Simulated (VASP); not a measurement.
# Li5Mg (Pm) in VASP: a series of runs, part 2 of 2

VASP 6.6.1. The steps go on from the part before.

**3. Single point, PBEsol**

Contents of INCAR:

```
PREC     = Accurate       # precision mode
ENCUT    = 520            # plane-wave cutoff, eV
EDIFF    = 1E-6           # SCF threshold, eV
ISMEAR   = -1             # smearing method
SIGMA    = 0.15           # smearing width, eV
LREAL    = False          # projectors in reciprocal space
LASPH    = True           # aspherical terms in the spheres
NELM     = 60             # most SCF steps
ALGO     = Normal         # electronic algorithm
ISIF     = 2              # what is computed and relaxed
LWAVE    = False          # write WAVECAR
LCHARG   = False          # write CHGCAR
GGA      = PS             # functional
NBANDS   = 18             # bands
```

Contents of KPOINTS:

```
regular mesh
0
Gamma
  13 13 3
```

Contents of POSCAR:

```
Li5Mg
1.0
    3.0621861000      0.0306218610      0.0000000000
   -1.5045737405      2.6366200195      0.0000000000
    0.0000000000      0.0000000000     15.3228304100
Li Mg
5 1
Direct
    0.6666666667      0.3333333333      0.1697627500
    0.0000000000      0.0000000000      0.3333671700
    0.6666666667      0.3333333333      0.5000000000
    0.0000000000      0.0000000000      0.6666328300
    0.6666666667      0.3333333333      0.8302372500
    0.0000000000      0.0000000000      0.0000000000
```

Potentials or basis: VASP PAW PBE potentials, release 64 (Li_sv, Mg).

Run with:

```console
cat potpaw_PBE.64/Li_sv/POTCAR potpaw_PBE.64/Mg/POTCAR > POTCAR
mpirun -np 1 vasp_std > vasp.out
```

OUTCAR:

```text
PREC = Accurate
   ENCUT = 520
   EDIFF = 1E-6
   ISMEAR = -1
   LREAL = False
   LASPH = True
   NELM = 60
   ISIF = 2
   GGA = PS

 ion  position               nearest neighbor table
   1  0.667  0.333  0.170-
   2  0.000  0.000  0.333-
   3  0.667  0.333  0.500-
   4  0.000  0.000  0.667-
   5  0.667  0.333  0.830-
   6  0.000  0.000  0.000-

  Warning from LATTYP: Monoclinic adjustment (A1->A3, A2->A1, A3->A2)!
[... 710 lines left out ...]
  --------------------------------------------------------------------------------------
  -------------------------------------------------------------------------------------
  Total        0.0408376      0.0590407     -0.4415127     -0.1491755      0.0000000      0.0000000
  in kB        0.5258737      0.7602786     -5.6854450     -1.9209614      0.0000000      0.0000000
  external PRESSURE =      -1.4664309 kB  Pullay stress =       0.0000000 kB

 VOLUME and BASIS-vectors are now :
 -----------------------------------------------------------------------------
  energy-cutoff  :      520.00
  volume of cell :      124.42
      direct lattice vectors                 reciprocal lattice vectors
     3.062186100  0.030621861  0.000000000     0.324711137  0.185294751  0.000000000
    -1.504573740  2.636620020  0.000000000    -0.003771214  0.377121437  0.000000000
     0.000000000  0.000000000 15.322830410     0.000000000  0.000000000  0.065262094

 POSITION                                       TOTAL-FORCE (eV/Angst)
 -----------------------------------------------------------------------------------
      1.53993      0.89929      2.60125        -0.014978     -0.000087     -0.061455
      0.00000      0.00000      5.10813         0.008576      0.000158      0.019420
      1.53993      0.89929      7.66142        -0.008014     -0.000099      0.000000
      0.00000      0.00000     10.21470         0.008576      0.000158     -0.019420
      1.53993      0.89929     12.72158        -0.014978     -0.000087      0.061455
      0.00000      0.00000      0.00000         0.020818     -0.000043      0.000000
 -----------------------------------------------------------------------------------
    total drift:                               -0.000130     -0.000006     -0.000000

  FREE ENERGIE OF THE ION-ELECTRON SYSTEM (eV)
  ---------------------------------------------------
  free  energy   TOTEN  =       -11.6972678712 eV

  energy  without entropy=      -11.4837818324  energy(sigma->0) =      -11.59052485
```

OSZICAR:

```text
N       E                     dE             d eps       ncg     rms          rms(c)
DAV:   1     0.724866886357E+02    0.72487E+02   -0.71919E+03  6120   0.870E+02
DAV:   2     0.650601992302E+01   -0.65981E+02   -0.61995E+02  6980   0.226E+02
DAV:   3    -0.109805142797E+02   -0.17487E+02   -0.17293E+02 11758   0.518E+01
DAV:   4    -0.119087769562E+02   -0.92826E+00   -0.92641E+00  8926   0.230E+01
DAV:   5    -0.119988942616E+02   -0.90117E-01   -0.90106E-01 10316   0.413E+00    0.148E+00
DAV:   6    -0.119628060953E+02    0.36088E-01   -0.30665E+00  7588   0.330E+00    0.138E+00
DAV:   7    -0.117084191673E+02    0.25439E+00   -0.72766E-01  8442   0.158E+00    0.557E-01
DAV:   8    -0.116993761134E+02    0.90431E-02   -0.14129E-02  8112   0.520E-01    0.250E-01
DAV:   9    -0.116973398851E+02    0.20362E-02   -0.28905E-03 10384   0.294E-01    0.451E-02
DAV:  10    -0.116972875057E+02    0.52379E-04   -0.67869E-04  8932   0.125E-01    0.289E-02
DAV:  11    -0.116972715227E+02    0.15983E-04   -0.65569E-05  8324   0.360E-02    0.764E-03
DAV:  12    -0.116972681724E+02    0.33503E-05   -0.96434E-06  7880   0.156E-02    0.217E-03
DAV:  13    -0.116972678712E+02    0.30120E-06   -0.50858E-07  5218   0.477E-03
   1 F= -.11697268E+02 E0= -.11590525E+02  d E =-.213486E+00
```

stdout:

```text
POSCAR found type information on POSCAR LiMg
 POSCAR found :  2 types and       6 ions
 scaLAPACK will be used
 -----------------------------------------------------------------------------
|                                                                             |
|                                                                             |
|     You enforced a specific xc type in the INCAR file but a different       |
|     I HOPE YOU KNOW WHAT YOU ARE DOING!                                     |
|                                                                             |
 -----------------------------------------------------------------------------

 LDA part: xc-table for (Slater+PW92), standard interpolation
 POSCAR, INCAR and KPOINTS ok, starting setup
 FFT: planning ... GRIDC
 FFT: planning ... GRID_SOFT
 FFT: planning ... GRID
 WAVECAR not read
 entering main loop
```

It took 2 min on 1 thread of Intel Xeon 6975P-C (Granite Rapids), shared host; peak memory 0.48 GiB.

What came out:

```yaml
Free_energy: -11.6973 eV
Largest_force: 0.063 eV/Å
Band_gap_on_the_k_mesh: zero (an odd number of electrons rules out a gap without spin polarisation)
```

Forces in eV/Å, atoms in the order of the input:
```
Li  -0.015  0.000 -0.061
Li   0.009  0.000  0.019
Li  -0.008  0.000  0.000
Li   0.009  0.000 -0.019
Li  -0.015  0.000  0.061
Mg   0.021  0.000  0.000
```

Caveat: the cutoff is under 1.25 times the usual one of these potentials, so pressure, stress and relaxed cells hold a basis-set (Pulay) error; the PAW data sets were made with another functional, which shifts forces and pressure a little.

**4. Single point, PBEsol**

Contents of INCAR:

```
PREC = Accurate
ENCUT = 520
EDIFF = 1E-6
ISMEAR = -1
SIGMA = 0.15
LREAL = False
LASPH = True
NELM = 60
ALGO = Normal
ISIF = 2
LWAVE = False
LCHARG = False
GGA = PS
NBANDS = 18
```

Contents of KPOINTS:

```
Automatic mesh
0
Gamma
  13 13 3
```

POSCAR, as its differences from that of step 3:

```diff
@@ -2,4 +2,4 @@
 1.0
-    3.0621861000      0.0306218610      0.0000000000
-   -1.5045737405      2.6366200195      0.0000000000
+    3.0621861000      0.0459327915      0.0000000000
+   -1.4913140858      2.6289645542      0.0000000000
     0.0000000000      0.0000000000     15.3228304100
```

Potentials or basis: VASP PAW PBE potentials, release 64 (Li_sv, Mg).

Run with:

```console
cat potpaw_PBE.64/Li_sv/POTCAR potpaw_PBE.64/Mg/POTCAR > POTCAR
mpirun -np 1 vasp_std > vasp.out
```

OUTCAR:

```text
PREC = Accurate
   ENCUT = 520
   EDIFF = 1E-6
   ISMEAR = -1
   LREAL = False
   LASPH = True
   NELM = 60
   ISIF = 2
   GGA = PS

 ion  position               nearest neighbor table
   1  0.667  0.333  0.170-
   2  0.000  0.000  0.333-
   3  0.667  0.333  0.500-
   4  0.000  0.000  0.667-
   5  0.667  0.333  0.830-
   6  0.000  0.000  0.000-

  Warning from LATTYP: Monoclinic adjustment (A1->A3, A2->A1, A3->A2)!
  LATTYP: Found a simple monoclinic cell.
 ALAT       =     3.0224943887
 B/A-ratio  =     5.0695976367
 C/A-ratio  =     1.0132460752
 COS(beta)  =    -0.4803040542

  Lattice vectors:

 A1 = (  -1.4913140858,   2.6289645542,   0.0000000000)
 A2 = (   0.0000000000,   0.0000000000,  15.3228304100)
 A3 = (   3.0621861000,   0.0459327915,   0.0000000000)

Analysis of symmetry for initial positions (statically):
=====================================================================
 Subroutine PRICEL returns:
 Original cell was already a primitive cell.

[... 178 lines left out ...]
 val. band max:        0.9567812283   @ k =   0.2308   0.3077   0.3333
 cond. band min:       0.9627995893   @ k =  -0.3846   0.0769   0.0000
 fundamental gap:      0.0060183609
 Fermi energy:         0.9576362611

 k-point     1 :       0.0000    0.0000    0.0000
  band No.  band energies     occupation
      1     -44.9849      2.00000
      2     -44.9540      2.00000
      3     -44.9529      2.00000
      4     -44.8991      2.00000
      5     -44.8991      2.00000
      6      -4.6546      2.00000
[... 481 lines left out ...]
      5     -44.8903      2.00000
      6      -2.4292      2.00000
[... 10 lines left out ...]
     17       7.2937      0.00000
     18       7.3982      0.00000

 [... further k-points ...]

------------------------ aborting loop because EDIFF is reached ----------------------------------------

  FORCE on cell =-STRESS in cart. coord.  units (eV):
  Direction    XX          YY          ZZ          XY          YZ          ZX
  --------------------------------------------------------------------------------------
  -------------------------------------------------------------------------------------
  Total        0.0375225      0.0781515     -0.4449225     -0.2257155      0.0000000      0.0000000
  in kB        0.4832444      1.0064977     -5.7300697     -2.9069461      0.0000000      0.0000000
  external PRESSURE =      -1.4134426 kB  Pullay stress =       0.0000000 kB

 VOLUME and BASIS-vectors are now :
 -----------------------------------------------------------------------------
  energy-cutoff  :      520.00
  volume of cell :      124.40
      direct lattice vectors                 reciprocal lattice vectors
     3.062186100  0.045932792  0.000000000     0.323808813  0.183684730  0.000000000
    -1.491314086  2.628964554  0.000000000    -0.005657529  0.377168588  0.000000000
     0.000000000  0.000000000 15.322830410     0.000000000  0.000000000  0.065262094

 POSITION                                       TOTAL-FORCE (eV/Angst)
 -----------------------------------------------------------------------------------
      1.54435      0.90694      2.60125        -0.022530     -0.000197     -0.061906
      0.00000      0.00000      5.10813         0.012851      0.000361      0.019594
      1.54435      0.90694      7.66142        -0.012092     -0.000236      0.000000
      0.00000      0.00000     10.21470         0.012851      0.000361     -0.019594
      1.54435      0.90694     12.72158        -0.022530     -0.000197      0.061906
      0.00000      0.00000      0.00000         0.031451     -0.000091      0.000000
 -----------------------------------------------------------------------------------
    total drift:                                0.000051      0.000004     -0.000000

  FREE ENERGIE OF THE ION-ELECTRON SYSTEM (eV)
  ---------------------------------------------------
  free  energy   TOTEN  =       -11.6953777874 eV

  energy  without entropy=      -11.4825519840  energy(sigma->0) =      -11.58896489
```

Run time: 2 min. Hardware: 1 thread of Intel Xeon 6975P-C (Granite Rapids), shared host; peak memory 0.48 GiB.

What came out:

| Property | Result |
| --- | --- |
| Free energy | -11.6954 eV |
| Largest force | 0.066 eV/Å |
| Band gap on the k mesh | zero (an odd number of electrons rules out a gap without spin polarisation) |

Forces in eV/Å, atoms in the order of the input:
```
Li  -0.023  0.000 -0.062
Li   0.013  0.000  0.020
Li  -0.012  0.000  0.000
Li   0.013  0.000 -0.020
Li  -0.023  0.000  0.062
Mg   0.031  0.000  0.000
```

Caveat: the cutoff is under 1.25 times the usual one of these potentials, so pressure, stress and relaxed cells hold a basis-set (Pulay) error; the PAW data sets were made with another functional, which shifts forces and pressure a little.

**5. Overview**

```tsv
cell	gap on the mesh (eV)	largest force (eV/Å)
a = 3.062, b = 3.049, c = 15.323 Å, angles 90.0, 90.0, 119.6°, 6 atoms	none	0.06
a = 3.062, b = 3.036, c = 15.323 Å, angles 90.0, 90.0, 119.1°, 6 atoms	none	0.06
a = 3.063, b = 3.022, c = 15.323 Å, angles 90.0, 90.0, 118.7°, 6 atoms	none	0.07
```

Alike in all rows: task single point; level PBEsol; potentials or basis VASP PAW PBE potentials, release 64 (Li_sv, Mg); no spin polarisation; k mesh 13 × 13 × 3; cutoff (eV) 520; smearing fermi-dirac 0.15 eV.

Caveats: the cutoff is under 1.25 times the usual one of these potentials, so pressure, stress and relaxed cells hold a basis-set (Pulay) error; the PAW data sets were made with another functional, which shifts forces and pressure a little.

Total energies depend on the potentials used, so only differences within one code and one set of settings carry meaning.

The gap in the log of VASP goes by the Fermi energy; the results here count the filled bands.